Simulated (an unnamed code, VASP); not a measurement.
# GaS: VASP beside the unnamed code, part 2 of 2

Aim: how closely do two programs agree when they are given the same cell, functional and k mesh? Of the first pair: The structure shown is the start of the unnamed-code relaxation below; VASP solves that cell, so the two are compared at the walk's first step.

VASP 6.6.1 and the unnamed code.

So far: The starting structure; the unnamed code: relaxation, PBE with D3(BJ).

## (3) VASP: single point, PBE with D3(BJ), start cell, pair 1

Level of this step: PBE with D3(BJ); plane waves and PAW (S, Ga_d) (VASP).

The same cell, functional, mesh and smearing now go to VASP, with its own data sets.

Lines of VASP's logs that name or quote its potential files are left out.

INCAR reads:

```
SYSTEM = GaS
PREC = Accurate
ENCUT = 400
EDIFF = 1E-06
NELM = 120
ISMEAR = -1
SIGMA = 0.02
LREAL = .FALSE.
ALGO = Normal
GGA = PE
IVDW = 12
NBANDS = 47
LORBIT = 11
LWAVE = .FALSE.
LCHARG = .FALSE.
ISIF = 2
LASPH = .TRUE.
GGA_COMPAT = .FALSE.
EFERMI = MIDGAP
KPAR = 2
```

POSCAR reads:

```
GaS
1.0
    3.5850000000      0.0000000000      0.0000000000
   -1.7925000000      3.1047010000      0.0000000000
    0.0000000000      0.0000000000     27.4000000000
S Ga
4 4
Direct
    0.3333333870      0.6666667740      0.7262773723
    0.3333333870      0.6666667740      0.5565693431
    0.6666666130      0.3333332260      0.4434306569
    0.6666666130      0.3333332260      0.2737226277
    0.6666666130      0.3333332260      0.6866788321
    0.6666666130      0.3333332260      0.5961678832
    0.3333333870      0.6666667740      0.4038321168
    0.3333333870      0.6666667740      0.3133211679
```

KPOINTS reads:

```
Automatic mesh
0
Gamma
6 6 1
0 0 0
```

PAW data sets: S and Ga_d (PBE family, release 64).

On the command line:

```sh
$ mpirun -np 2 vasp_std
```

Numbers of over 12 decimals in the logs are rounded to 6 here.

What it wrote:

```text
[banner, memory and clock lines left out]
running    2 mpi-ranks, on    1 nodes
 distrk:  each k-point on    1 cores,    2 groups
 distr:  one band on    1 cores,    1 groups

 POSCAR found type information on POSCAR S Ga
 POSCAR found :  2 types and       8 ions
 LDA part: xc-table for (Slater+PW92), standard interpolation
 POSCAR, INCAR and KPOINTS ok, starting setup
 FFT: planning ... GRIDC
 FFT: planning ... GRID_SOFT
 FFT: planning ... GRID
 WAVECAR not read
 entering main loop
       N       E                     dE             d eps       ncg     rms          rms(c)
DAV:   1     0.659500643588E+03    0.65950E+03   -0.30793E+04   727   0.163E+03
DAV:   2     0.668342751806E+02   -0.59267E+03   -0.57285E+03   797   0.461E+02
DAV:   3    -0.265142451000E+02   -0.93349E+02   -0.90901E+02   774   0.152E+02
DAV:   4    -0.340159363365E+02   -0.75017E+01   -0.74434E+01   916   0.445E+01
DAV:   5    -0.342199598722E+02   -0.20402E+00   -0.20378E+00   896   0.711E+00    0.132E+01
DAV:   6    -0.332849975254E+02    0.93496E+00   -0.17637E+00   996   0.190E+01    0.878E+00
DAV:   7    -0.332525770878E+02    0.32420E-01   -0.14826E+00   775   0.613E+00    0.132E+00
DAV:   8    -0.332303220453E+02    0.22255E-01   -0.30064E-01   860   0.673E+00    0.140E+00
DAV:   9    -0.332328188087E+02   -0.24968E-02   -0.36334E-02   774   0.249E+00    0.275E-01
DAV:  10    -0.332319818488E+02    0.83696E-03   -0.77755E-03   949   0.182E+00    0.290E-01
DAV:  11    -0.332320646960E+02   -0.82847E-04   -0.27747E-03   775   0.612E-01    0.200E-01
DAV:  12    -0.332321488484E+02   -0.84152E-04   -0.10289E-03   758   0.500E-01    0.446E-02
DAV:  13    -0.332321612281E+02   -0.12380E-04   -0.33658E-04   895   0.673E-01    0.246E-02
DAV:  14    -0.332322417600E+02   -0.80532E-04   -0.23481E-04  1086   0.147E-01    0.523E-02
[...]
DAV:  18    -0.332324628950E+02   -0.52423E-04   -0.61181E-06   570   0.180E-02    0.838E-03
DAV:  19    -0.332324835130E+02   -0.20618E-04   -0.60576E-06   678   0.584E-02    0.768E-03
DAV:  20    -0.332324934865E+02   -0.99734E-05   -0.97526E-07   550   0.321E-02    0.230E-03
DAV:  21    -0.332325003823E+02   -0.68959E-05   -0.28119E-07   494   0.139E-02    0.150E-03
DAV:  22    -0.332325129580E+02   -0.12576E-04   -0.50800E-07   527   0.100E-02    0.816E-04
DAV:  23    -0.332325188139E+02   -0.58558E-05   -0.33409E-07   526   0.120E-02    0.135E-03
DAV:  24    -0.332325207705E+02   -0.19566E-05   -0.12625E-07   474   0.846E-03    0.558E-04
DAV:  25    -0.332325211117E+02   -0.34119E-06   -0.39658E-08   448   0.414E-03
   1 F= -.35159740E+02 E0= -.35159740E+02  d E =0.000000E+00
```

Parts of OUTCAR (step 3):

```text
ion  position               nearest neighbor table
   1  0.333  0.667  0.726-   5 2.34   5 2.34   5 2.34
   2  0.333  0.667  0.557-   6 2.34   6 2.34   6 2.34
   3  0.667  0.333  0.443-   7 2.34   7 2.34   7 2.34
   4  0.667  0.333  0.274-   8 2.34   8 2.34   8 2.34
   5  0.667  0.333  0.687-   1 2.34   1 2.34   1 2.34   6 2.48
   6  0.667  0.333  0.596-   2 2.34   2 2.34   2 2.34   5 2.48
   7  0.333  0.667  0.404-   3 2.34   3 2.34   3 2.34   8 2.48
   8  0.333  0.667  0.313-   4 2.34   4 2.34   4 2.34   7 2.48

  LATTYP: Found a hexagonal cell.
 ALAT       =     3.5850000000
 C/A-ratio  =     7.6429567643

 Subroutine GETGRP returns: Found 12 space group operations
 (whereof 12 operations were pure point group operations)

The static configuration has the point symmetry D_3d.

 Found      7 irreducible k-points:

   k-points           NKPTS =      7   k-points in BZ     NKDIM =      7   number of bands    NBANDS=     47

   dimension x,y,z NGX =    24 NGY =   24 NGZ =  180
   dimension x,y,z NGXF=    48 NGYF=   48 NGZF=  360

   ENCUT  =  400.0 eV  29.40 Ry    5.42 a.u.   5.85  5.85 44.68*2*pi/ulx,y,z

   NELECT =      76.0000    total number of electrons

 k-points in reciprocal lattice and weights: Automatic mesh
   0.00000000  0.00000000  0.00000000       0.028
   0.16666667 -0.00000000  0.00000000       0.167
   0.33333333  0.00000000  0.00000000       0.167
   0.50000000  0.00000000  0.00000000       0.083
   0.16666667  0.16666667  0.00000000       0.167
   0.33333333  0.16666667  0.00000000       0.333
   0.33333333  0.33333333  0.00000000       0.056

 average (electrostatic) potential at core
       1 -91.7158       2 -91.7338       3 -91.7338       4 -91.7158       5 -70.4482
       6 -70.4558       7 -70.4558       8 -70.4482

 E-fermi :   0.4900

 k-point     1 :       0.0000    0.0000    0.0000
  band No.  band energies     occupation
    ...
     34      -1.6376      2.00000
     35      -1.5949      2.00000
     36      -1.5948      2.00000
     37      -1.2787      2.00000
     38      -0.5777      2.00000
     39       1.6317      0.00000
     40       2.0085      0.00000
     41       2.7348      0.00000
     42       2.8423      0.00000
     43       4.5343      0.00000
    ...

 k-point     2 :       0.1667   -0.0000    0.0000
  band No.  band energies     occupation
    ...
     34      -2.0811      2.00000
     35      -2.0010      2.00000
     36      -1.9406      2.00000
     37      -1.0362      2.00000
     38      -0.5997      2.00000
     39       2.6306      0.00000
     40       2.7583      0.00000
     41       3.0064      0.00000
     42       3.1536      0.00000
     43       4.4146      0.00000
    ...

 k-point     3 :       0.3333    0.0000    0.0000
  band No.  band energies     occupation
    ...
     34      -2.7141      2.00000
     35      -2.5928      2.00000
     36      -2.5175      2.00000
     37      -1.3119      2.00000
     38      -1.2617      2.00000
     39       1.7927      0.00000
     40       2.0614      0.00000
     41       2.2318      0.00000
     42       2.4332      0.00000
     43       4.1220      0.00000
    ...

 Edisp (eV)   -1.92722

  Total       0.29805     0.29805    -0.88096     0.00000     0.00000    -0.00000
  in kB       1.56580     1.56580    -4.62813     0.00000     0.00000    -0.00000
  external pressure =       -0.50 kB  Pullay stress =        0.00 kB

  energy-cutoff  :      400.00
  volume of cell :      304.97
      direct lattice vectors                 reciprocal lattice vectors
     3.585000000  0.000000000  0.000000000     0.278940028  0.161046104  0.000000000
    -1.792500000  3.104701000  0.000000000     0.000000000  0.322092208  0.000000000
     0.000000000  0.000000000 27.400000000     0.000000000  0.000000000  0.036496350

 POSITION                                       TOTAL-FORCE (eV/Angst)
 -----------------------------------------------------------------------------------
      0.00000      2.06980     19.90000        -0.000000     -0.000000      0.091428
      0.00000      2.06980     15.25000         0.000000     -0.000000     -0.053405
      1.79250      1.03490     12.15000        -0.000000     -0.000000      0.053405
      1.79250      1.03490      7.50000         0.000000     -0.000000     -0.091428
      1.79250      1.03490     18.81500        -0.000000      0.000000     -0.283412
      1.79250      1.03490     16.33500        -0.000000      0.000000      0.249330
      0.00000      2.06980     11.06500         0.000000     -0.000000     -0.249330
      0.00000      2.06980      8.58500         0.000000      0.000000      0.283412
 -----------------------------------------------------------------------------------
    total drift:                                0.000000      0.000000     -0.000000

  FREE ENERGIE OF THE ION-ELECTRON SYSTEM (eV)
  ---------------------------------------------------
  free  energy   TOTEN  =       -35.1597397236 eV

  energy  without entropy=      -35.1597397236  energy(sigma->0) =      -35.15973972

 total charge
# of ion       s       p       d       tot
------------------------------------------
    1        1.347   2.380   0.000   3.726
    2        1.348   2.380   0.000   3.728
    3        1.348   2.380   0.000   3.728
    4        1.347   2.380   0.000   3.726
    5        0.873   0.763  10.015  11.651
    6        0.874   0.763  10.015  11.652
    7        0.874   0.763  10.015  11.652
    8        0.873   0.763  10.015  11.651
--------------------------------------------------
tot          8.882  12.570  40.061  61.514

[... 3 further parts left out ...]
```

## (4) Differences

Known differences besides the potentials themselves: the cutoff is 420 eV in the unnamed code and 400 eV in VASP. Total energies have different zeros and are not compared.

Forces (eV/Å; atoms numbered as in POSCAR):

| atom | unnamed code x, y, z | VASP x, y, z |
| --- | --- | --- |
| S1 | 0.000, 0.000, 0.082 | 0.000, 0.000, 0.091 |
| S2 | 0.000, 0.000, -0.043 | 0.000, 0.000, -0.053 |
| S3 | 0.000, 0.000, 0.043 | 0.000, 0.000, 0.053 |
| S4 | 0.000, 0.000, -0.082 | 0.000, 0.000, -0.091 |
| Ga5 | 0.000, 0.000, -0.278 | 0.000, 0.000, -0.283 |
| Ga6 | 0.000, 0.000, 0.243 | 0.000, 0.000, 0.249 |
| Ga7 | 0.000, 0.000, -0.243 | 0.000, 0.000, -0.249 |
| Ga8 | 0.000, 0.000, 0.278 | 0.000, 0.000, 0.283 |

The forces differ by 4.7 meV/Å r.m.s., which is 4.1 % of the r.m.s. force of 0.113 eV/Å (both taken over all components). Where the cell holds vacuum, a pressure given here is an average over it and none of the material.

## (5) the unnamed code: relaxation, PBE with D3(BJ)

This run makes the geometry at which the two programs are then compared.

The structure compared here is the end of the unnamed-code relaxation.

This is the run of step 2 again, met here at its other cell.

## (6) VASP: single point, PBE with D3(BJ), cell relaxed in part, pair 2

The same cell, functional, mesh and smearing now go to VASP, with its own data sets.

INCAR: that of step 3 with these lines changed.

```diff
@@ -2,3 +2,3 @@
 PREC = Accurate
-ENCUT = 400
+ENCUT = 500
 EDIFF = 1E-06
```

POSCAR reads:

```
GaS
1.0
    3.5911839776      0.0000000000      0.0000000000
   -1.7955919888      3.1100565543      0.0000000000
    0.0000000000      0.0000000000     27.4000000000
S Ga
4 4
Direct
    0.3333333333      0.6666666667      0.7251300574
    0.3333333333      0.6666666667      0.5561323158
    0.6666666667      0.3333333333      0.4438676842
    0.6666666667      0.3333333333      0.2748699426
    0.6666666667      0.3333333333      0.6852340725
    0.6666666667      0.3333333333      0.5958924850
    0.3333333333      0.6666666667      0.4041075150
    0.3333333333      0.6666666667      0.3147659275
```

KPOINTS is that of step 3.

On the command line:

```sh
$ mpirun -np 2 vasp_std
```

What it wrote:

```text
[... set-up lines as in an earlier step ...]
 entering main loop
       N       E                     dE             d eps       ncg     rms          rms(c)
DAV:   1     0.716934576622E+03    0.71693E+03   -0.34075E+04   733   0.188E+03
DAV:   2     0.814103574313E+02   -0.63552E+03   -0.61386E+03   752   0.523E+02
DAV:   3    -0.257397926922E+02   -0.10715E+03   -0.10482E+03   806   0.165E+02
DAV:   4    -0.338926371830E+02   -0.81528E+01   -0.80895E+01   854   0.466E+01
[...]
DAV:  22    -0.332419579196E+02   -0.10649E-04   -0.56730E-07   503   0.142E-02    0.779E-04
DAV:  23    -0.332419638372E+02   -0.59176E-05   -0.25873E-07   506   0.697E-03    0.130E-03
DAV:  24    -0.332419644690E+02   -0.63176E-06   -0.10007E-07   448   0.767E-03
   1 F= -.35172709E+02 E0= -.35172709E+02  d E =0.000000E+00
```

From OUTCAR (step 6):

```text
 Edisp (eV)   -1.93074

  Total      -0.05390    -0.05390     0.02900    -0.00000    -0.00000     0.00000
  in kB      -0.28219    -0.28219     0.15184    -0.00000    -0.00000     0.00000
  external pressure =       -0.14 kB  Pullay stress =        0.00 kB

 POSITION                                       TOTAL-FORCE (eV/Angst)
 -----------------------------------------------------------------------------------
     -0.00000      2.07337     19.86856        -0.000000      0.000000     -0.000213
     -0.00000      2.07337     15.23803        -0.000000      0.000000      0.013455
      1.79559      1.03669     12.16197        -0.000000     -0.000000     -0.013455
      1.79559      1.03669      7.53144        -0.000000      0.000000      0.000213
      1.79559      1.03669     18.77541         0.000000      0.000000      0.012220
      1.79559      1.03669     16.32745        -0.000000      0.000000     -0.013296
     -0.00000      2.07337     11.07255         0.000000      0.000000      0.013296
     -0.00000      2.07337      8.62459         0.000000     -0.000000     -0.012220
 -----------------------------------------------------------------------------------
    total drift:                                0.000000      0.000000      0.000000

  FREE ENERGIE OF THE ION-ELECTRON SYSTEM (eV)
  ---------------------------------------------------
  free  energy   TOTEN  =       -35.1727089904 eV

  energy  without entropy=      -35.1727089904  energy(sigma->0) =      -35.17270899

[... 1 part as in an earlier step ...]

[... 2 further parts left out ...]
[key lines of the parts left out:]
E-fermi :   0.4480
```

## (7) Comparison

What differs besides the data sets and the points named for the pairs above, as far as they apply: the cutoff is 420 eV in the unnamed code and 500 eV in VASP; the unnamed code's pressure holds a Pulay correction, VASP's none. Total energies have different zeros and are not compared.

Compared:

| quantity | unnamed code | VASP | difference |
| --- | --- | --- | --- |
| pressure (GPa) | 0.01 | -0.01 | +0.03 |
| gap on the k mesh (eV) | 2.098 | 2.110 | -0.012 |

The largest component of a force difference here is 9 meV/Å. A gap on the mesh is an upper bound, since the band edges may lie between its points. Where the cell holds vacuum, a pressure given here is an average over it and none of the material.

## (8) What came out

```
r.m.s. force difference (single point, PBE with D3(BJ), start cell, pair 1)                   : 4.7 meV/Å
difference in gap on the k mesh (single point, PBE with D3(BJ), cell relaxed in part, pair 2) : -0.012 eV
```

The r.m.s. force difference is 4.7 meV/Å (single point, PBE with D3(BJ), start cell, pair 1), within the 12 meV/Å picked in this series as the mark of a large difference. How closely two codes agree says nothing of how well the functional describes the real material.

[Lines on the potential files, build, host, timing and source positions are cut from VASP's logs without a mark.]

[Logs are printed without paths, hosts, clocks, repeated set-up lines and the standing remarks that a program may print on its own settings, such as how far it seeks lower states.]

[Hosts, paths, dates, database ids (printed as entryN), source tags and the programs' standing remarks are cut or masked in the printed files.]

[VASP runs that did not converge can be left out without a line of their own.]
